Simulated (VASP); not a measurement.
# SrIrO3 (Pm-3m) in VASP: further runs

SrIrO3 is run at these levels: LDA, BLYP, PBEsol; tasks: single point.

Program: VASP 6.6.1. These are calculated values, not measurements. Logs are shortened: lines on timing, memory, paths and dates and some standing lists are left out, and cuts for length are marked.

### 1 The cell of the first run

The structure is cubic, space group Pm-3m (No. 221). The conventional cell has a = 3.998 Å, b = 3.998 Å, c = 3.998 Å, α = 90.00°, β = 90.00°, γ = 90.00°. Sr (site symmetry m-3m) has 12 O at 2.83 Å and 8 Ir at 3.46 Å within 3.7 Å. Within 2.6 Å of Ir (site symmetry m-3m) lie 6 O at 2.00 Å. O (site symmetry 4/mmm) has 2 Ir at 2.00 Å within 2.6 Å.

### 2 Single point, LDA

The input, INCAR:

```
PREC = Accurate
ENCUT = 520
EDIFF = 1E-6
ISMEAR = -1
SIGMA = 0.1
LREAL = F
LASPH = T
NELM = 60
ALGO = Normal
ISIF = 2
LWAVE = F
LCHARG = F
NBANDS = 26
```

The input, KPOINTS:

```
Automatic mesh
0
Gamma
  6 6 6
```

The input, POSCAR:

```
SrIrO3
1.0
    3.9980480000      0.0000000000      0.0000000000
    0.0000000000      3.9980480000      0.0000000000
    0.0000000000      0.0000000000      3.9980480000
Sr Ir O
1 1 3
Direct
    0.0000000000      0.0000000000      0.0000000000
    0.5000000000      0.5000000000      0.5000000000
    0.5000000000      0.5000000000      0.0000000000
    0.5000000000      0.0000000000      0.5000000000
    0.0000000000      0.5000000000      0.5000000000
```

Potentials or basis: VASP PAW LDA potentials, release 64 (Sr_sv, Ir, O).

Started as:

```
$ cat potpaw_LDA.64/Sr_sv/POTCAR potpaw_LDA.64/Ir/POTCAR potpaw_LDA.64/O/POTCAR > POTCAR
$ mpirun -np 1 vasp_std > vasp.out
```

OUTCAR:

```text
PREC = Accurate
   ENCUT = 520
   EDIFF = 1E-6
   ISMEAR = -1
   LREAL = F
   LASPH = T
   NELM = 60
   ISIF = 2

 ion  position               nearest neighbor table
   1  0.000  0.000  0.000-   3 2.83   4 2.83   5 2.83   4 2.83   5 2.83   3 2.83   5 2.83   5 2.83
                             3 2.83   4 2.83   4 2.83   3 2.83   2 3.46   2 3.46   2 3.46   2 3.46
   2  0.500  0.500  0.500-   3 2.00   4 2.00   5 2.00   3 2.00   4 2.00   5 2.00   1 3.46   1 3.46
                             1 3.46   1 3.46   1 3.46   1 3.46   1 3.46   1 3.46
   3  0.500  0.500  0.000-   2 2.00   2 2.00   1 2.83   1 2.83   1 2.83   1 2.83
   4  0.500  0.000  0.500-   2 2.00   2 2.00   1 2.83   1 2.83   1 2.83   1 2.83
   5  0.000  0.500  0.500-   2 2.00   2 2.00   1 2.83   1 2.83   1 2.83   1 2.83

  LATTYP: Found a simple cubic cell.
 ALAT       =     3.9980480000

  Lattice vectors:

 A1 = (   3.9980480000,   0.0000000000,   0.0000000000)
 A2 = (   0.0000000000,   3.9980480000,   0.0000000000)
 A3 = (   0.0000000000,   0.0000000000,   3.9980480000)

Analysis of symmetry for initial positions (statically):
=====================================================================
 Subroutine PRICEL returns:
 Original cell was already a primitive cell.

 Routine SETGRP: Setting up the symmetry group for a
 simple cubic supercell.

 Subroutine GETGRP returns: Found 48 space group operations
 (whereof 48 operations were pure point group operations)
 out of a pool of 48 trial point group operations.

The static configuration has the point symmetry O_h .

Analysis of symmetry for dynamics (positions and initial velocities):
=====================================================================
 Subroutine PRICEL returns:
 Original cell was already a primitive cell.

 Routine SETGRP: Setting up the symmetry group for a
 simple cubic supercell.

 Subroutine GETGRP returns: Found 48 space group operations
 (whereof 48 operations were pure point group operations)
 out of a pool of 48 trial point group operations.

The dynamic configuration has the point symmetry O_h .

 Subroutine INISYM returns: Found 48 space group operations
 (whereof 48 operations are pure point group operations),
 and found     1 'primitive' translations

----------------------------------------------------------------------------------------

                                     Primitive cell

  volume of cell :      63.9063

  direct lattice vectors                    reciprocal lattice vectors
     3.998048000  0.000000000  0.000000000     0.250122060  0.000000000  0.000000000
     0.000000000  3.998048000  0.000000000     0.000000000  0.250122060  0.000000000
     0.000000000  0.000000000  3.998048000     0.000000000  0.000000000  0.250122060

  length of vectors
     3.998048000  3.998048000  3.998048000     0.250122060  0.250122060  0.250122060

  position of ions in fractional coordinates (direct lattice)
     0.000000000  0.000000000  0.000000000
     0.500000000  0.500000000  0.500000000
     0.500000000  0.500000000  0.000000000
     0.500000000  0.000000000  0.500000000
     0.000000000  0.500000000  0.500000000

  ion indices of the primitive-cell ions
   primitive index   ion index
                 1           1
                 2           2
                 3           3
                 4           4
                 5           5

----------------------------------------------------------------------------------------

 KPOINTS: Automatic mesh

Automatic generation of k-mesh.
 Grid dimensions read from file:
 generate k-points for:    6    6    6

 Generating k-lattice:

  Cartesian coordinates                     Fractional coordinates (reciprocal lattice)
     0.041687010  0.000000000  0.000000000     0.166666667  0.000000000  0.000000000
     0.000000000  0.041687010  0.000000000     0.000000000  0.166666667  0.000000000
     0.000000000  0.000000000  0.041687010     0.000000000  0.000000000  0.166666667

  Length of vectors
     0.041687010  0.041687010  0.041687010

  Shift w.r.t. Gamma in fractional coordinates (k-lattice)
     0.000000000  0.000000000  0.000000000

 Subroutine IBZKPT returns following result:
 ===========================================

 Found     20 irreducible k-points:

 Following reciprocal coordinates:
            Coordinates               Weight
  0.000000  0.000000  0.000000      1.000000
  0.166667  0.000000  0.000000      6.000000
  0.333333  0.000000  0.000000      6.000000
  0.500000  0.000000  0.000000      3.000000
  0.166667  0.166667  0.000000     12.000000
  0.333333  0.166667  0.000000     24.000000
[... 12 lines left out ...]
  0.500000  0.500000  0.333333      6.000000
  0.500000  0.500000  0.500000      1.000000
   k-points           NKPTS =     20   k-points in BZ     NKDIM =     20   number of bands    NBANDS=     26
   number of dos      NEDOS =    301   number of ions     NIONS =      5
   total plane-waves  NPLWV =  27000
   dimension x,y,z NGX =    30 NGY =   30 NGZ =   30
   dimension x,y,z NGXF=    60 NGYF=   60 NGZF=   60
   ions per type =               1   1   3
   NGX,Y,Z   is equivalent  to a cutoff of  12.47, 12.47, 12.47 a.u.
   NGXF,Y,Z  is equivalent  to a cutoff of  24.95, 24.95, 24.95 a.u.
 SYSTEM =  unknown system
   PREC   = accura    normal or accurate (medium, high low for compatibility)
   ISTART =      0    job   : 0-new  1-cont  2-samecut
   ICHARG =      2    charge: 1-file 2-atom 10-const
   ISPIN  =      1    spin polarized calculation?
   LNONCOLLINEAR =      F non collinear calculations
   LSORBIT =      F    spin-orbit coupling
   LASPH  =      T    aspherical Exc in radial PAW
   ENCUT  =  520.0 eV  38.22 Ry    6.18 a.u.   7.43  7.43  7.43*2*pi/ulx,y,z
   NELM   =     60;   NELMIN=  2; NELMDL= -5     # of ELM steps
   EDIFF  = 0.1E-05   stopping-criterion for ELM
   LREAL  =      F    real-space projection
   EDIFFG = 0.1E-04   stopping-criterion for IOM
   NSW    =      0    number of steps for IOM
   IBRION =     -1    ionic relax: 0-MD 1-quasi-New 2-CG
   NFREE  =      0    steps in history (QN), initial steepest desc. (CG)
   ISIF   =      2    stress and relaxation
   ISYM   =      2    0-nonsym 1-usesym 2-fastsym
   POTIM  = 0.5000    time-step for ionic-motion
   TEBEG  =    0.0;   TEEND  =   0.0 temperature during run
   PSTRESS=    0.0 pullay stress
   NELECT =      37.0000    total number of electrons
   NUPDOWN=      -1.0000    fix difference up-down
   EMIN   =  10.00;   EMAX   =-10.00  energy-range for DOS
   EFERMI =   0.00;   METHOD = LEGACY
   ISMEAR =    -1;   SIGMA  =   0.10  broadening in eV -4-tet -1-fermi 0-gaus
   EFERMI_NEDOS =   21; number of points for ismear=-14 and -15
   IALGO  =     38    algorithm
   IMIX   =      4    mixing-type and parameters
     AMIX     =   0.40;   BMIX     =  1.00
     AMIX_MAG =   1.60;   BMIX_MAG =  1.00
  volume/ion in A,a.u.               =      12.78        86.25
  Fermi-wavevector in a.u.,A,eV,Ry     =   1.364460  2.578455 25.330653  1.861750
  Thomas-Fermi vector in A             =   2.490774
   LORBIT       =      0    0 simple, 1 ext, 2 COOP (PROOUT), +10 PAW based schemes
   GGA     = CA    functional components
   LHFCALC =     F    Hartree Fock is set to
   AEXX    =    0.0000 exact exchange contribution
   IVDW    =     0    specifies the selected vdW correction
   LEPSILON=     F    determine dielectric tensor
   LRPA    =     F    only Hartree local field effects (RPA)
 non-spin polarized calculation
  energy-cutoff  :      520.00
  volume of cell :       63.91
 maximum number of plane-waves:      1750
 NGX is ok and might be reduce to    30
   NGX = 15   NGY = 15   NGZ = 15

 number of electron      36.9999982 magnetization

 Free energy of the ion-electron system (eV)
  ---------------------------------------------------
  ext. energy  EPLUGINS =         0.00000000
  ---------------------------------------------------
  free energy    TOTEN  =       -37.32782985 eV

  energy without entropy =      -37.18975797  energy(sigma->0) =      -37.25879391

 E-fermi :   4.9739     XC(G=0): -11.7319

 val. band max:        4.9738021231   @ k =   0.5000   0.3333   0.3333
 cond. band min:       5.0165193446   @ k =   0.5000   0.3333   0.0000
 fundamental gap:      0.0427172214
 Fermi energy:         4.9738724752

 k-point     1 :       0.0000    0.0000    0.0000
  band No.  band energies     occupation
      1     -29.3541      2.00000
      2     -14.5010      2.00000
      3     -13.4801      2.00000
      4     -13.4801      2.00000
      5     -11.4361      2.00000
      6     -11.4361      2.00000
[... 18 lines left out ...]
     25      11.3751      0.00000
     26      11.3751      0.00000

 k-point     2 :       0.1667    0.0000    0.0000
  band No.  band energies     occupation
      1     -29.3496      2.00000
      2     -14.4779      2.00000
      3     -13.4721      2.00000
      4     -13.4433      2.00000
      5     -11.4266      2.00000
      6     -11.4266      2.00000
[... 18 lines left out ...]
     25      11.2758      0.00000
     26      11.5909      0.00000

 k-point     3 :       0.3333    0.0000    0.0000
  band No.  band energies     occupation
      1     -29.3406      2.00000
      2     -14.5085      2.00000
      3     -13.4563      2.00000
      4     -13.2309      2.00000
      5     -11.4075      2.00000
      6     -11.4075      2.00000
[... 18 lines left out ...]
     25      11.0809      0.00000
     26      11.9880      0.00000

 k-point     4 :       0.5000    0.0000    0.0000
  band No.  band energies     occupation
      1     -29.3361      2.00000
      2     -14.5492      2.00000
      3     -13.4487      2.00000
      4     -13.0661      2.00000
      5     -11.3979      2.00000
      6     -11.3979      2.00000
[... 18 lines left out ...]
     25      12.1594      0.00000
     26      12.1660      0.00000
[... 380 lines left out ...]
      1     -29.3142      2.00000
      2     -13.5268      2.00000
      3     -13.1860      2.00000
      4     -13.1452      2.00000
      5     -11.5959      2.00000
      6     -11.4237      2.00000
[... 18 lines left out ...]
     25      11.8333      0.00000
     26      12.4567      0.00000

 k-point    19 :       0.5000    0.5000    0.3333
  band No.  band energies     occupation
      1     -29.3106      2.00000
      2     -13.2547      2.00000
      3     -13.1406      2.00000
      4     -13.1406      2.00000
      5     -11.5858      2.00000
      6     -11.5122      2.00000
[... 18 lines left out ...]
     25      12.0717      0.00000
     26      12.7348      0.00000

 k-point    20 :       0.5000    0.5000    0.5000
  band No.  band energies     occupation
      1     -29.3071      2.00000
      2     -13.0293      2.00000
      3     -13.0293      2.00000
      4     -13.0293      2.00000
      5     -11.6609      2.00000
      6     -11.6609      2.00000
[... 18 lines left out ...]
     25      12.4924      0.00000
     26      12.6136      0.00000

------------------------ aborting loop because EDIFF is reached ----------------------------------------

  FORCE on cell =-STRESS in cart. coord.  units (eV):
  Direction    XX          YY          ZZ          XY          YZ          ZX
  --------------------------------------------------------------------------------------
  -------------------------------------------------------------------------------------
  Total       -4.1589878     -4.1589878     -4.1589878     -0.0000000      0.0000000     -0.0000000
  in kB     -104.2687631   -104.2687631   -104.2687631     -0.0000000      0.0000000     -0.0000000
  external PRESSURE =    -104.2687631 kB  Pullay stress =       0.0000000 kB

 VOLUME and BASIS-vectors are now :
 -----------------------------------------------------------------------------
  energy-cutoff  :      520.00
  volume of cell :       63.91
      direct lattice vectors                 reciprocal lattice vectors
     3.998048000  0.000000000  0.000000000     0.250122060  0.000000000  0.000000000
     0.000000000  3.998048000  0.000000000     0.000000000  0.250122060  0.000000000
     0.000000000  0.000000000  3.998048000     0.000000000  0.000000000  0.250122060

 POSITION                                       TOTAL-FORCE (eV/Angst)
 -----------------------------------------------------------------------------------
      0.00000      0.00000      0.00000         0.000000      0.000000      0.000000
      1.99902      1.99902      1.99902         0.000000      0.000000      0.000000
      1.99902      1.99902      0.00000         0.000000      0.000000      0.000000
      1.99902      0.00000      1.99902         0.000000      0.000000      0.000000
      0.00000      1.99902      1.99902         0.000000      0.000000      0.000000
 -----------------------------------------------------------------------------------
    total drift:                                0.000000      0.000000     -0.000000

  FREE ENERGIE OF THE ION-ELECTRON SYSTEM (eV)
  ---------------------------------------------------
  free  energy   TOTEN  =       -37.3278298517 eV

  energy  without entropy=      -37.1897579733  energy(sigma->0) =      -37.25879391
```

It took 43 s on 1 thread of Intel Xeon 8259CL, shared host; peak memory 0.17 GiB.

What came out:

- Free energy: -37.3278 eV
- Pressure: -10.4 GPa
- Band gap on the k mesh: zero (an odd number of electrons rules out a gap without spin polarisation)

Caveat: the cell stands under tension; spin-orbit coupling is left out, which moves the levels of the heavy elements; an odd number of electrons without spin polarisation forces a metal; a magnetic or distorted state may lie lower.

[end of part 1 of 3]
